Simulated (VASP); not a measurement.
# Shielding tensors and field gradients of BaF2 (Frankdicksonite), part 3 of 4

What are the shielding tensors of BaF2 (Frankdicksonite)? The cell is of the fluorite type, one of the forms listed for this formula, which need not be the common one. The start is a cell from a database of measured crystal structures.

VASP 6.6.1, plane waves and PAW; the level of theory is named at each step.

So far. Step 2 (Ground state): The cell has a gap of 6.76 eV on this mesh and a pressure of +2.4 GPa, which holds the misfit of the given cell and coordinates with this functional, and any error of cutoff, mesh and data sets. Spin-orbit coupling is left out, which can shift or reorder these edges.

## (4) Another functional, PAW release LDA 64

This step: chemical shifts by linear response (GIPAW), LDA; plane waves and PAW (Ba_sv, F) (VASP 6.6.1).

The functional is changed, to see how much the shieldings depend on it.

INCAR reads:

```
SYSTEM = BaF2
PREC = Accurate
ENCUT = 560
EDIFF = 1E-09
NELM = 100
ISMEAR = 0
SIGMA = 0.01
LREAL = .FALSE.
ALGO = Normal
GGA = CA
NBANDS = 18
LWAVE = .FALSE.
LCHARG = .FALSE.
KPAR = 2
LCHIMAG = .TRUE.
LEFG = .TRUE.
DQ = 0.001
ICHIBARE = 1
LNMR_SYM_RED = .TRUE.
```

POSCAR reads:

```
BaF2
1.0
    0.0000000000      3.1000500000      3.1000500000
    3.1000500000      0.0000000000      3.1000500000
    3.1000500000      3.1000500000      0.0000000000
Ba F
1 2
Direct
    0.0000000000      0.0000000000      0.0000000000
    0.7500000000      0.7500000000      0.7500000000
    0.2500000000      0.2500000000      0.2500000000
```

KPOINTS reads:

```
Automatic mesh
0
Gamma
6 6 6
0 0 0
```

PAW data sets: Ba_sv and F (LDA family, release 64).

Launch:

```
> mpirun -np 2 vasp_std
```

The log of the run:

```text
[banner, memory and clock lines left out]
running    2 mpi-ranks, on    1 nodes
 distrk:  each k-point on    1 cores,    2 groups
 distr:  one band on    1 cores,    1 groups

 POSCAR found type information on POSCAR BaF
 POSCAR found :  2 types and       3 ions
 LDA part: xc-table for (Slater(with rela. corr.)+CA(PZ))
 , standard interpolation
 POSCAR, INCAR and KPOINTS ok, starting setup
 FFT: planning ... GRIDC
 FFT: planning ... GRID_SOFT
 FFT: planning ... GRID
 WAVECAR not read
 entering main loop
       N       E                     dE             d eps       ncg     rms          rms(c)
DAV:   1     0.153978903492E+03    0.15398E+03   -0.13666E+04   576   0.133E+03
DAV:   2    -0.129687652922E+02   -0.16695E+03   -0.15729E+03   742   0.275E+02
DAV:   3    -0.201879906276E+02   -0.72192E+01   -0.71987E+01   704   0.608E+01
DAV:   4    -0.203270608566E+02   -0.13907E+00   -0.13896E+00   786   0.735E+00
DAV:   5    -0.203310332633E+02   -0.39724E-02   -0.39721E-02   732   0.930E-01    0.827E+00
DAV:   6    -0.186834930211E+02    0.16475E+01   -0.75906E+00   594   0.211E+01    0.439E+00
DAV:   7    -0.186273301768E+02    0.56163E-01   -0.29975E-01   626   0.420E+00    0.216E+00
DAV:   8    -0.185944986806E+02    0.32831E-01   -0.52169E-02   694   0.226E+00    0.279E-01
DAV:   9    -0.185959542584E+02   -0.14556E-02   -0.78639E-03   806   0.531E-01    0.126E-01
DAV:  10    -0.185968735396E+02   -0.91928E-03   -0.13709E-03   602   0.267E-01    0.430E-02
DAV:  11    -0.185968341942E+02    0.39345E-04   -0.15794E-04   666   0.948E-02    0.168E-02
DAV:  12    -0.185968405855E+02   -0.63914E-05   -0.12429E-05   622   0.255E-02    0.630E-03
DAV:  13    -0.185968393302E+02    0.12553E-05   -0.58830E-06   776   0.156E-02    0.311E-03
DAV:  14    -0.185968392797E+02    0.50527E-07   -0.58285E-07   656   0.584E-03    0.507E-04
DAV:  15    -0.185968392770E+02    0.26685E-08   -0.21838E-08   668   0.120E-03    0.194E-04
DAV:  16    -0.185968392770E+02   -0.26603E-10   -0.96671E-10   588   0.237E-04
ion   1
     0.0000000     0.0000000    -0.0000000     0.0000000    -0.0000000     0.0000000
     0.0000600     0.0000000    -0.0000000     0.0000000    -0.0000000     0.0000000
     0.0000826     0.0000000    -0.0000000     0.0000000    -0.0000000     0.0000000
     0.0001137     0.0000000    -0.0000000     0.0000000    -0.0000000     0.0000000
     0.0001566     0.0000000    -0.0000000     0.0000000    -0.0000000     0.0000000

     0.0000000     0.0000000    -0.0000000     0.0000000    -0.0000000     0.0000000
     0.0000600     0.0000000    -0.0000000     0.0000000    -0.0000000     0.0000000
     0.0000826     0.0000000    -0.0000000     0.0000000    -0.0000000     0.0000000
     0.0001137     0.0000000    -0.0000000     0.0000000    -0.0000000     0.0000000
     0.0001566     0.0000000    -0.0000000     0.0000000    -0.0000000     0.0000000

ion   2
     0.0000000    -0.0000000    -0.0000000     0.0000000    -0.0000000    -0.0000000
     0.0000310    -0.0000000    -0.0000000     0.0000000    -0.0000000    -0.0000000
     0.0000427    -0.0000000    -0.0000000     0.0000000    -0.0000000    -0.0000000
     0.0000588    -0.0000000    -0.0000000     0.0000000    -0.0000000    -0.0000000
     0.0000810    -0.0000000    -0.0000000     0.0000000    -0.0000000    -0.0000000

     0.0000000    -0.0000000    -0.0000000     0.0000000    -0.0000000    -0.0000000
     0.0000310    -0.0000000    -0.0000000     0.0000000    -0.0000000    -0.0000000
     0.0000427    -0.0000000    -0.0000000     0.0000000    -0.0000000    -0.0000000
     0.0000588    -0.0000000    -0.0000000     0.0000000    -0.0000000    -0.0000000
     0.0000810    -0.0000000    -0.0000000     0.0000000    -0.0000000    -0.0000000

ion   3
     0.0000000     0.0000000     0.0000000     0.0000000     0.0000000     0.0000000
     0.0000310     0.0000000     0.0000000     0.0000000     0.0000000     0.0000000
     0.0000427     0.0000000     0.0000000     0.0000000     0.0000000     0.0000000
     0.0000588     0.0000000     0.0000000     0.0000000     0.0000000     0.0000000
     0.0000810     0.0000000     0.0000000     0.0000000     0.0000000     0.0000000

     0.0000000     0.0000000     0.0000000     0.0000000     0.0000000     0.0000000
     0.0000310     0.0000000     0.0000000     0.0000000     0.0000000     0.0000000
     0.0000427     0.0000000     0.0000000     0.0000000     0.0000000     0.0000000
     0.0000588     0.0000000     0.0000000     0.0000000     0.0000000     0.0000000
     0.0000810     0.0000000     0.0000000     0.0000000     0.0000000     0.0000000

   1 F= -.18596839E+02 E0= -.18596839E+02  d E =-.287119E-26
DAV:   1    -0.234297274605E+03   -0.23430E+03    0.00000E+00     0   0.000E+00
DAV:   2    -0.234297274605E+03    0.00000E+00    0.00000E+00     0   0.000E+00
BDIR= 1  IDIR= 2  IQ= -1
DAV:   1    -0.468593673109E+03   -0.46859E+03   -0.20620E-02   598   0.100E+00
DAV:   2    -0.468593822601E+03   -0.14949E-03   -0.14949E-03   700   0.237E-01
DAV:   3    -0.468593824527E+03   -0.19261E-05   -0.19260E-05   842   0.163E-02
DAV:   4    -0.468593824532E+03   -0.44304E-08   -0.45243E-08   718   0.861E-04
DAV:   5    -0.468593824532E+03   -0.96520E-10   -0.63823E-10   550   0.609E-05
       N       E                     dE             d eps       ncg     rms
RMM:   1    -0.814403629107E+02   -0.81440E+02   -0.10144E+02   926   0.563E+01
RMM:   2    -0.839645152091E+02   -0.25242E+01   -0.71795E+00  1119   0.823E+00
RMM:   3    -0.840946580631E+02   -0.13014E+00   -0.15300E-01  1095   0.130E+00
RMM:   4    -0.841009002436E+02   -0.62422E-02   -0.16651E-02  1147   0.310E-01
RMM:   5    -0.841011944589E+02   -0.29422E-03   -0.34573E-04  1136   0.523E-02
RMM:   6    -0.841012035522E+02   -0.90934E-05   -0.20257E-05  1107   0.120E-02
RMM:   7    -0.841012040193E+02   -0.46713E-06   -0.73919E-07  1032   0.260E-03
RMM:   8    -0.841012040423E+02   -0.22912E-07   -0.53549E-08   992   0.689E-04
RMM:   9    -0.841012040439E+02   -0.15978E-08   -0.24431E-09   805   0.170E-04
RMM:  10    -0.841012040439E+02   -0.90296E-10   -0.20595E-10   594   0.676E-05
BDIR= 1  IDIR= 2  IQ=  0
DAV:   1    -0.468594462685E+03   -0.46859E+03   -0.90489E-11   324   0.647E-05
DAV:   2    -0.468594462685E+03    0.49226E-10   -0.20287E-11   312   0.251E-05
       N       E                     dE             d eps       ncg     rms
RMM:   1    -0.814246995671E+02   -0.81425E+02   -0.10136E+02   926   0.563E+01
RMM:   2    -0.839469466372E+02   -0.25222E+01   -0.71841E+00  1120   0.823E+00
RMM:   3    -0.840769724952E+02   -0.13003E+00   -0.15259E-01  1083   0.130E+00
RMM:   4    -0.840832038998E+02   -0.62314E-02   -0.16637E-02  1126   0.309E-01
[...]
RLQ:   9    -0.124651000266E+01   -0.71144E-10   -0.12513E-10   484   0.624E-05
BDIR= 3  IDIR= 1  IQ= -1
DAV:   1    -0.468595957511E+03   -0.46860E+03   -0.20894E-02   596   0.100E+00
DAV:   2    -0.468596122002E+03   -0.16449E-03   -0.16449E-03   702   0.240E-01
DAV:   3    -0.468596125305E+03   -0.33030E-05   -0.33030E-05   824   0.192E-02
DAV:   4    -0.468596125354E+03   -0.49061E-07   -0.49034E-07   736   0.140E-03
DAV:   5    -0.468596125354E+03   -0.19554E-09   -0.19712E-09   584   0.103E-04
       N       E                     dE             d eps       ncg     rms
RMM:   1    -0.797877903049E+02   -0.79788E+02   -0.92547E+01   968   0.561E+01
RMM:   2    -0.822868606791E+02   -0.24991E+01   -0.86641E+00  1128   0.864E+00
RMM:   3    -0.824281685577E+02   -0.14131E+00   -0.17196E-01  1119   0.138E+00
RMM:   4    -0.824360031788E+02   -0.78346E-02   -0.21937E-02  1170   0.340E-01
RMM:   5    -0.824363035216E+02   -0.30034E-03   -0.26872E-04  1138   0.514E-02
RMM:   6    -0.824363126218E+02   -0.91002E-05   -0.25895E-05  1139   0.126E-02
RMM:   7    -0.824363130979E+02   -0.47608E-06   -0.64929E-07  1088   0.251E-03
RMM:   8    -0.824363131157E+02   -0.17803E-07   -0.39507E-08  1045   0.612E-04
RMM:   9    -0.824363131169E+02   -0.11755E-08   -0.23194E-09   813   0.159E-04
RMM:  10    -0.824363131170E+02   -0.75602E-10   -0.12999E-10   606   0.656E-05
BDIR= 3  IDIR= 1  IQ=  0
DAV:   1    -0.468594462685E+03   -0.46859E+03   -0.90601E-11   324   0.647E-05
DAV:   2    -0.468594462685E+03    0.37346E-10   -0.21277E-11   312   0.251E-05
       N       E                     dE             d eps       ncg     rms
RMM:   1    -0.797801527213E+02   -0.79780E+02   -0.92508E+01   967   0.561E+01
RMM:   2    -0.822781104429E+02   -0.24980E+01   -0.86656E+00  1128   0.864E+00
RMM:   3    -0.824195613711E+02   -0.14145E+00   -0.17210E-01  1104   0.138E+00
RMM:   4    -0.824274006597E+02   -0.78393E-02   -0.21945E-02  1143   0.340E-01
RMM:   5    -0.824277009817E+02   -0.30032E-03   -0.26923E-04  1100   0.514E-02
RMM:   6    -0.824277100973E+02   -0.91156E-05   -0.25943E-05  1077   0.125E-02
RMM:   7    -0.824277105729E+02   -0.47560E-06   -0.64683E-07   993   0.249E-03
RMM:   8    -0.824277105902E+02   -0.17315E-07   -0.37243E-08   999   0.599E-04
RMM:   9    -0.824277105913E+02   -0.11063E-08   -0.21024E-09   767   0.153E-04
RMM:  10    -0.824277105914E+02   -0.60538E-10   -0.92333E-11   567   0.628E-05
BDIR= 3  IDIR= 1  IQ=  1
DAV:   1    -0.468592612617E+03   -0.46859E+03   -0.20896E-02   596   0.100E+00
DAV:   2    -0.468592777264E+03   -0.16465E-03   -0.16465E-03   702   0.240E-01
DAV:   3    -0.468592780572E+03   -0.33081E-05   -0.33080E-05   824   0.191E-02
DAV:   4    -0.468592780621E+03   -0.49193E-07   -0.49153E-07   734   0.141E-03
DAV:   5    -0.468592780622E+03   -0.19440E-09   -0.19896E-09   584   0.104E-04
       N       E                     dE             d eps       ncg     rms
RMM:   1    -0.797720326365E+02   -0.79772E+02   -0.92471E+01   968   0.561E+01
RMM:   2    -0.822687910283E+02   -0.24968E+01   -0.86666E+00  1128   0.864E+00
RMM:   3    -0.824103865951E+02   -0.14160E+00   -0.17225E-01  1119   0.138E+00
RMM:   4    -0.824182302108E+02   -0.78436E-02   -0.21952E-02  1170   0.340E-01
RMM:   5    -0.824185305983E+02   -0.30039E-03   -0.27002E-04  1138   0.515E-02
RMM:   6    -0.824185397533E+02   -0.91551E-05   -0.26081E-05  1139   0.126E-02
RMM:   7    -0.824185402336E+02   -0.48021E-06   -0.65441E-07  1086   0.251E-03
RMM:   8    -0.824185402516E+02   -0.18003E-07   -0.40303E-08  1050   0.614E-04
RMM:   9    -0.824185402527E+02   -0.11567E-08   -0.22510E-09   815   0.155E-04
RMM:  10    -0.824185402528E+02   -0.70344E-10   -0.12259E-10   604   0.640E-05
BDIR= 3  IDIR= 2  IQ= -1
DAV:   1    -0.468593673109E+03   -0.46859E+03   -0.20620E-02   598   0.100E+00
DAV:   2    -0.468593822601E+03   -0.14949E-03   -0.14949E-03   700   0.237E-01
DAV:   3    -0.468593824527E+03   -0.19259E-05   -0.19260E-05   842   0.163E-02
DAV:   4    -0.468593824532E+03   -0.46148E-08   -0.45244E-08   718   0.861E-04
DAV:   5    -0.468593824532E+03   -0.13330E-09   -0.63904E-10   550   0.609E-05
       N       E                     dE             d eps       ncg     rms
RMM:   1    -0.802221317803E+02   -0.80222E+02   -0.94795E+01   954   0.562E+01
RMM:   2    -0.827466444223E+02   -0.25245E+01   -0.85683E+00  1120   0.858E+00
RMM:   3    -0.828792647680E+02   -0.13262E+00   -0.15945E-01  1105   0.136E+00
RMM:   4    -0.828869183351E+02   -0.76536E-02   -0.21408E-02  1165   0.340E-01
RMM:   5    -0.828872296797E+02   -0.31134E-03   -0.30285E-04  1129   0.525E-02
RMM:   6    -0.828872395643E+02   -0.98846E-05   -0.26271E-05  1120   0.124E-02
RMM:   7    -0.828872401118E+02   -0.54750E-06   -0.87998E-07  1060   0.250E-03
RMM:   8    -0.828872401317E+02   -0.19919E-07   -0.40010E-08  1027   0.603E-04
RMM:   9    -0.828872401328E+02   -0.10792E-08   -0.20227E-09   811   0.152E-04
RMM:  10    -0.828872401328E+02   -0.54200E-10   -0.95013E-11   599   0.621E-05
BDIR= 3  IDIR= 2  IQ=  0
DAV:   1    -0.468594462685E+03   -0.46859E+03   -0.90739E-11   324   0.647E-05
DAV:   2    -0.468594462685E+03    0.45020E-10   -0.23659E-11   312   0.251E-05
       N       E                     dE             d eps       ncg     rms
RMM:   1    -0.802377031387E+02   -0.80238E+02   -0.94862E+01   953   0.562E+01
RMM:   2    -0.827570941609E+02   -0.25194E+01   -0.84946E+00  1119   0.858E+00
RMM:   3    -0.828961121511E+02   -0.13902E+00   -0.16200E-01  1093   0.138E+00
RMM:   4    -0.829043606348E+02   -0.82485E-02   -0.23367E-02  1129   0.352E-01
RMM:   5    -0.829046925472E+02   -0.33191E-03   -0.29728E-04  1097   0.524E-02
RMM:   6    -0.829047023514E+02   -0.98042E-05   -0.26180E-05  1055   0.124E-02
RMM:   7    -0.829047028945E+02   -0.54308E-06   -0.86849E-07   997   0.247E-03
RMM:   8    -0.829047029143E+02   -0.19805E-07   -0.39547E-08   976   0.602E-04
RMM:   9    -0.829047029154E+02   -0.10781E-08   -0.20024E-09   770   0.151E-04
RMM:  10    -0.829047029154E+02   -0.51273E-10   -0.81419E-11   564   0.613E-05
BDIR= 3  IDIR= 2  IQ=  1
DAV:   1    -0.468594892318E+03   -0.46859E+03   -0.20618E-02   598   0.100E+00
DAV:   2    -0.468595041704E+03   -0.14939E-03   -0.14939E-03   700   0.237E-01
DAV:   3    -0.468595043628E+03   -0.19237E-05   -0.19237E-05   844   0.164E-02
DAV:   4    -0.468595043632E+03   -0.44279E-08   -0.44088E-08   720   0.855E-04
DAV:   5    -0.468595043632E+03   -0.97771E-11   -0.62257E-10   554   0.602E-05
       N       E                     dE             d eps       ncg     rms
RMM:   1    -0.802526618006E+02   -0.80253E+02   -0.94929E+01   955   0.562E+01
RMM:   2    -0.827740885456E+02   -0.25214E+01   -0.84926E+00  1117   0.859E+00
RMM:   3    -0.829129752072E+02   -0.13889E+00   -0.16187E-01  1106   0.138E+00
RMM:   4    -0.829212114620E+02   -0.82363E-02   -0.23332E-02  1162   0.352E-01
RMM:   5    -0.829215427732E+02   -0.33131E-03   -0.29650E-04  1129   0.525E-02
RMM:   6    -0.829215525423E+02   -0.97691E-05   -0.26073E-05  1120   0.124E-02
RMM:   7    -0.829215530838E+02   -0.54144E-06   -0.86748E-07  1063   0.248E-03
RMM:   8    -0.829215531036E+02   -0.19842E-07   -0.39163E-08  1026   0.606E-04
RMM:   9    -0.829215531048E+02   -0.11531E-08   -0.22535E-09   809   0.158E-04
RMM:  10    -0.829215531048E+02   -0.61945E-10   -0.10117E-10   596   0.624E-05
       N       E                     dE             d eps       ncg     rms
RLQ:   1    -0.115842763617E+01   -0.11584E+01   -0.19953E+00   884   0.669E+00
RLQ:   2    -0.119656756642E+01   -0.38140E-01   -0.54570E-02   965   0.843E-01
RLQ:   3    -0.119906913673E+01   -0.25016E-02   -0.44188E-03   985   0.163E-01
RLQ:   4    -0.119919245681E+01   -0.12332E-03   -0.23910E-04   939   0.361E-02
RLQ:   5    -0.119919881349E+01   -0.63567E-05   -0.13251E-05   867   0.769E-03
RLQ:   6    -0.119919920428E+01   -0.39079E-06   -0.78678E-07   754   0.182E-03
RLQ:   7    -0.119919922673E+01   -0.22446E-07   -0.49431E-08   669   0.443E-04
RLQ:   8    -0.119919922784E+01   -0.11183E-08   -0.15612E-09   541   0.121E-04
RLQ:   9    -0.119919922789E+01   -0.49001E-10   -0.10762E-10   429   0.566E-05
```

Elapsed: 3.3 min, on 2 MPI ranks of Intel Xeon Platinum 8259CL at 2.50GHz (Skylake/Cascade Lake), shared host; peak memory 0.51 GiB; 6.6 min of CPU time.

[end of part 3 of 4]

[Lines on the potential files, build, host, timing and source positions are cut from VASP's logs without a mark.]

[Logs are printed without paths, hosts, clocks, repeated set-up lines and the standing remarks that a program may print on its own settings, such as how far it seeks lower states.]

[Hosts, paths, dates, database ids (printed as entryN), source tags and the programs' standing remarks are cut or masked in the printed files.]
